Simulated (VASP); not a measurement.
# GaN: G0W0 on PBE, by tags set and frequency points

GaN, P6_3mc (no. 186), 4 atoms in the cell. PBE, GW; PAW potentials Ga_d_GW, N_GW (PBE set).

| Tags set | Frequency points | Quasiparticle gap on the mesh (eV) | Gap of the starting point on the mesh (eV) | Quasiparticle gap at the zone centre (eV) | Starting gap at the zone centre (eV) | Correction of the gap between the band edges on the mesh (eV) | Time (s) |
|---|---|---|---|---|---|---|---|
| NOMEGA = 48, OMEGAMAX left out | 48 | 3.02 | 1.94 | 3.02 | 1.94 | 1.08 | 61 |
| NOMEGA = 48, OMEGAMAX = 30 | 48 | 3.10 | 1.94 | 3.10 | 1.94 | 1.16 | 63 |
| NOMEGA = 96, OMEGAMAX left out | 96 | 2.98 | 1.94 | 2.98 | 1.94 | 1.04 | 64 |
| NOMEGA = 96, OMEGAMAX = 30 | 96 | 3.00 | 1.94 | 3.00 | 1.94 | 1.06 | 66 |
| NOMEGA = 96, OMEGAMAX = 20 | 96 | 2.98 | 1.94 | 2.98 | 1.94 | 1.04 | 64 |
| NOMEGA = 96, OMEGAMAX = 60 | 96 | 3.09 | 1.94 | 3.09 | 1.94 | 1.15 | 63 |
| NOMEGA = 200, OMEGAMAX left out | 200 | 2.98 | 1.94 | 2.98 | 1.94 | 1.03 | 67 |
| NOMEGA = 200, OMEGAMAX = 30 | 200 | 2.98 | 1.94 | 2.98 | 1.94 | 1.04 | 72 |

## Input of the first row

INCAR.step1:
```
SYSTEM = GaN
ALGO = Normal
EDIFF = 1E-8
ENCUT = 500
GGA = PE
ISMEAR = 0
KPAR = 2
LASPH = .True.
LCHARG = .False.
LREAL = .False.
LWAVE = .True.
NELM = 150
PREC = Accurate
SIGMA = 0.05
```

INCAR.step2, as INCAR.step1 but for:
```
- ALGO = Normal
- NELM = 150
+ ALGO = Exact
+ ISTART = 1
+ LOPTICS = .True.
+ NBANDS = 224
+ NELM = 1
```

INCAR.step3:
```
SYSTEM = GaN
ALGO = EVGW0
ENCUT = 500
ENCUTGW = 160
GGA = PE
ISMEAR = 0
ISTART = 1
KPAR = 2
LASPH = .True.
LCHARG = .False.
LREAL = .False.
LWAVE = .False.
NBANDS = 224
NBANDSGW = 22
NELMGW = 1
NOMEGA = 48
PREC = Accurate
PRECFOCK = Fast
SIGMA = 0.05
```

KPOINTS:
```
k-points
0
Gamma
  3 3 2
```

POSCAR:
```
GaN
1.0
    3.1800000000      0.0000000000      0.0000000000
   -1.5900000000      2.7539607840      0.0000000000
    0.0000000000      0.0000000000      5.1660000000
Ga N
2 2
Direct
    0.6666666667      0.3333333333      0.5000000000
    0.3333333333      0.6666666667      0.0000000000
    0.6666666667      0.3333333333      0.8750000000
    0.3333333333      0.6666666667      0.3750000000
```

Commands (each step's output is kept before the next begins):
```
cat potpaw_PBE.64/Ga_d_GW/POTCAR potpaw_PBE.64/N_GW/POTCAR > POTCAR
cp INCAR.step1 INCAR
mpirun -np 4 vasp_std > vasp.out
cp INCAR.step2 INCAR
mpirun -np 4 vasp_std > vasp.out
cp INCAR.step3 INCAR
mpirun -np 4 vasp_std > vasp.out
```

Changes of the last row against the first:
```
(step 3)
- NOMEGA = 48
+ NOMEGA = 200
+ OMEGAMAX = 30
```

VASP 6.6.1 took 61 s on 4 cores (Intel Xeon Platinum 8259CL @ 2.50GHz (Skylake/Cascade Lake)), a shared host.
